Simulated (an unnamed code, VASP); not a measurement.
# Cross-check of SnSeS between VASP and the unnamed code, part 2 of 2

One calculation is typed for both programs; each brings its own data sets. How far apart do they land? Of the first pair: The structure shown is the start of the unnamed-code relaxation below; VASP solves that cell, so the two are compared at the walk's first step.

VASP 6.6.1 and the unnamed code.

So far: The starting structure; the unnamed code: relaxation, PBE; VASP: single point, PBE, start cell, pair 1.

### Step 3. VASP: single point, PBE, start cell, pair 1 (continued)

Level of this step: PBE; plane waves and PAW (Sn_d, Se, S) (VASP).

Numbers of over 12 decimals in the logs are rounded to 6 here.

Parts of OUTCAR (step 3):

```text
ion  position               nearest neighbor table
   1  0.000  0.000  0.321-   3 2.58   3 2.58   2 2.58   2 2.58   3 2.58   2 2.58
   2  0.333  0.667  0.271-   1 2.58   1 2.58   1 2.58
   3  0.667  0.333  0.370-   1 2.58   1 2.58   1 2.58

  LATTYP: Found a hexagonal cell.
 ALAT       =     3.6752520000
 C/A-ratio  =     8.0793823117

 Subroutine GETGRP returns: Found  6 space group operations
 (whereof  6 operations were pure point group operations)

The static configuration has the point symmetry C_3v.

 Found     10 irreducible k-points:

   k-points           NKPTS =     10   k-points in BZ     NKDIM =     10   number of bands    NBANDS=     19

   dimension x,y,z NGX =    24 NGY =   24 NGZ =  196
   dimension x,y,z NGXF=    48 NGYF=   48 NGZF=  392

   ENCUT  =  400.0 eV  29.40 Ry    5.42 a.u.   5.99  5.99 48.42*2*pi/ulx,y,z

   NELECT =      26.0000    total number of electrons

 k-points in reciprocal lattice and weights: Automatic mesh
   0.00000000  0.00000000  0.00000000       0.016
   0.12500000  0.00000000  0.00000000       0.094
   0.25000000  0.00000000  0.00000000       0.094
   0.37500000  0.00000000  0.00000000       0.094
   0.50000000  0.00000000  0.00000000       0.047
   0.12500000  0.12500000  0.00000000       0.094
   0.25000000  0.12500000  0.00000000       0.188
   0.37500000  0.12500000  0.00000000       0.188
   0.25000000  0.25000000  0.00000000       0.094
   0.37500000  0.25000000  0.00000000       0.094

 dipolmoment           0.000000      0.000000      0.043020 electrons x Angstroem

 average (electrostatic) potential at core
       1-110.7132       2 -61.4846       3 -94.4902

 E-fermi :  -3.4577

 k-point     1 :       0.0000    0.0000    0.0000
  band No.  band energies     occupation
    ...
      9      -5.1412      2.00000
     10      -4.7277      2.00000
     11      -4.7277      2.00000
     12      -4.2514      2.00000
     13      -4.2514      2.00000
     14      -1.7821      0.00000
     15      -0.6124      0.00000
     16       1.0125      0.00000
     17       1.0125      0.00000
     18       1.5057      0.00000
    ...

 k-point     2 :       0.1250    0.0000    0.0000
  band No.  band energies     occupation
    ...
      9      -5.9553      2.00000
     10      -5.2111      2.00000
     11      -5.0551      2.00000
     12      -4.9778      2.00000
     13      -4.1515      2.00000
     14      -1.2125      0.00000
     15       0.1109      0.00000
     16       0.9673      0.00000
     17       1.4358      0.00000
     18       1.8123      0.00000
    ...

 k-point     3 :       0.2500    0.0000    0.0000
  band No.  band energies     occupation
    ...
      9      -7.5199      2.00000
     10      -6.0634      2.00000
     11      -5.9343      2.00000
     12      -4.8662      2.00000
     13      -4.2339      2.00000
     14      -1.6830      0.00000
     15       0.5779      0.00000
     16       1.7488      0.00000
     17       2.1684      0.00000
     18       2.4873      0.00000
    ...

  Total        3.6994435      3.6994444      3.4663371     -0.0000000      0.0000000     -0.0000000
  in kB       17.0638398     17.0638441     15.9886270     -0.0000000      0.0000000     -0.0000000
  external PRESSURE =      16.7054369 kB  Pullay stress =       0.0000000 kB

  energy-cutoff  :      400.00
  volume of cell :      347.35
      direct lattice vectors                 reciprocal lattice vectors
     3.675252000  0.000000000  0.000000000     0.272090186  0.157091322  0.000000000
    -1.837626000  3.182862000  0.000000000     0.000000000  0.314182644  0.000000000
     0.000000000  0.000000000 29.693766000     0.000000000  0.000000000  0.033677102

 POSITION                                       TOTAL-FORCE (eV/Angst)
 -----------------------------------------------------------------------------------
      0.00000      0.00000      9.52786        -0.000000      0.000000      1.665428
     -0.00000      2.12191      8.05442        -0.000000      0.000000     -2.018059
      1.83763      1.06095     11.00131         0.000000     -0.000000      0.352631
 -----------------------------------------------------------------------------------
    total drift:                               -0.000000      0.000001     -0.000490

  FREE ENERGIE OF THE ION-ELECTRON SYSTEM (eV)
  ---------------------------------------------------
  free  energy   TOTEN  =       -12.2602248688 eV

  energy  without entropy=      -12.2602245463  energy(sigma->0) =      -12.26022471

 vacuum level on the upper side and lower side of the slab         2.551         1.886

 total charge
# of ion       s       p       d       tot
------------------------------------------
    1        1.028   1.110  10.159  12.296
    2        1.479   2.404   0.036   3.919
    3        1.364   2.338   0.000   3.702
--------------------------------------------------
tot          3.871   5.851  10.195  19.917

[... 3 further parts left out ...]
```

### Step 4. Comparison

Known differences besides the potentials themselves: the unnamed code cuts the interaction across the vacuum, VASP repeats the sheet with a dipole correction (LDIPOL); the data sets hold 36 valence electrons in the unnamed code (on its default PAW (the set named soft_2) files) and 26 in VASP; the cutoff is 420 eV in the unnamed code and 400 eV in VASP. Total energies have different zeros and are not compared.

Forces (eV/Å; atoms numbered as in POSCAR):

| atom | unnamed code x, y, z | VASP x, y, z |
| --- | --- | --- |
| Sn1 | 0.000, 0.000, 1.638 | 0.000, 0.000, 1.665 |
| Se2 | 0.000, 0.000, -1.994 | 0.000, 0.000, -2.018 |
| S3 | 0.000, 0.000, 0.356 | 0.000, 0.000, 0.353 |

The forces differ by 12 meV/Å r.m.s., which is 1.4 % of the r.m.s. force of 0.880 eV/Å (both taken over all components). Where the cell holds vacuum, a pressure given here is an average over it and none of the material.

### Step 5. The unnamed code: relaxation, PBE

This run makes the geometry at which the two programs are then compared.

The structure compared here is the end of the unnamed-code relaxation.

This is the run of step 2 again, met here at its other cell.

### Step 6. VASP: single point, PBE, relaxed cell, pair 2

The same cell, functional, mesh and smearing now go to VASP, with its own data sets.

File INCAR:

```
SYSTEM = SnSeS
PREC = Accurate
ENCUT = 400
EDIFF = 1E-06
NELM = 120
ISMEAR = -1
SIGMA = 0.05
LREAL = .FALSE.
ALGO = Normal
GGA = PE
NBANDS = 19
LORBIT = 11
LWAVE = .FALSE.
LCHARG = .FALSE.
ISIF = 2
LDIPOL = .TRUE.
IDIPOL = 3
DIPOL = 0.5 0.5 0.321
LVHAR = .TRUE.
LASPH = .TRUE.
GGA_COMPAT = .FALSE.
EFERMI = MIDGAP
NELMDL = -8
KPAR = 2
```

File POSCAR:

```
SnSeS
1.0
    3.7873471957      0.0000000000      0.0000000000
   -1.8936735978      3.2799388844      0.0000000000
    0.0000000000      0.0000000000     29.6937659311
Sn Se S
1 1 1
Direct
    0.0000000000      0.0000000000      0.3226400217
    0.3333333333      0.6666666667      0.2682488889
    0.6666666667      0.3333333333      0.3717236480
```

File KPOINTS:

```
Automatic mesh
0
Gamma
8 8 1
0 0 0
```

PAW data sets: Sn_d, Se and S (PBE family, release 64).

The run is started by

```bash
$ mpirun -np 2 vasp_std
```

What it wrote:

```text
[... set-up lines as in an earlier step ...]
 entering main loop
       N       E                     dE             d eps       ncg     rms          rms(c)
DAV:   1     0.169845489798E+03    0.16985E+03   -0.95562E+03   460   0.847E+02
DAV:   2     0.820683025567E+01   -0.16164E+03   -0.15768E+03   496   0.211E+02
DAV:   3    -0.123896487312E+02   -0.20596E+02   -0.20541E+02   489   0.873E+01
DAV:   4    -0.128951539668E+02   -0.50551E+00   -0.50505E+00   535   0.170E+01
[...]
DAV:  23    -0.124955765452E+02   -0.30231E-05   -0.56469E-08   394   0.103E-03    0.242E-04
DAV:  24    -0.124955775655E+02   -0.10204E-05   -0.16077E-08   426   0.457E-04    0.431E-04
DAV:  25    -0.124955782965E+02   -0.73099E-06   -0.69874E-09   377   0.287E-04
   1 F= -.12495578E+02 E0= -.12495574E+02  d E =-.934284E-05
```

Hardware: 2 MPI ranks of Intel Xeon Platinum 8488C (Sapphire Rapids), shared host.

Parts of OUTCAR (step 6):

```text
  Total       -0.0527655     -0.0527655     -0.0296396     -0.0000000      0.0000000      0.0000000
  in kB       -0.2291893     -0.2291893     -0.1287411     -0.0000000      0.0000000      0.0000000
  external PRESSURE =      -0.1957066 kB  Pullay stress =       0.0000000 kB

 POSITION                                       TOTAL-FORCE (eV/Angst)
 -----------------------------------------------------------------------------------
      0.00000      0.00000      9.58040         0.000000      0.000000      0.007807
     -0.00000      2.18663      7.96532        -0.000000     -0.000000     -0.003659
      1.89367      1.09331     11.03787         0.000000      0.000000     -0.004148
 -----------------------------------------------------------------------------------
    total drift:                                0.000000     -0.000000      0.000216

  FREE ENERGIE OF THE ION-ELECTRON SYSTEM (eV)
  ---------------------------------------------------
  free  energy   TOTEN  =       -12.4955782965 eV

  energy  without entropy=      -12.4955689537  energy(sigma->0) =      -12.49557363

[... 1 part as in an earlier step ...]

[... 2 further parts left out ...]
[key lines of the parts left out:]
E-fermi :  -3.6433
```

### Step 7. Side by side

What differs besides the data sets and the points named for the pairs above, as far as they apply: the data sets hold 36 valence electrons in the unnamed code (on its default PAW (the set named soft_2) files) and 26 in VASP. Total energies have different zeros and are not compared.

Both answers:

| quantity | unnamed code | VASP | difference |
| --- | --- | --- | --- |
| gap on the k mesh (eV) | 0.968 | 0.963 | +0.004 |

The largest component of a force difference here is 11 meV/Å. A gap on the mesh is an upper bound, since the band edges may lie between its points. Where the cell holds vacuum, a pressure given here is an average over it and none of the material.

### Step 8. Results

- r.m.s. force difference (single point, PBE, start cell, pair 1): 1.4 % of the r.m.s. force
- difference in gap on the k mesh (single point, PBE, relaxed cell, pair 2): 0.0044 eV

In words: The r.m.s. force difference is 1.4 % of the r.m.s. force (single point, PBE, start cell, pair 1), within the 3 % picked in this series as the mark of a large difference. The data sets hold unlike numbers of valence electrons (36 in the unnamed code and 26 in VASP), so part of the differences may come from the potentials. Such differences can come from data sets, numerical settings and the points named under the comparisons, not from the functional's error against experiment.

[Lines on the potential files, build, host, timing and source positions are cut from VASP's logs without a mark.]

[Logs are printed without paths, hosts, clocks, repeated set-up lines and the standing remarks that a program may print on its own settings, such as how far it seeks lower states.]

[Hosts, paths, dates, database ids (printed as entryN), source tags and the programs' standing remarks are cut or masked in the printed files.]

[VASP runs that did not converge can be left out without a line of their own.]
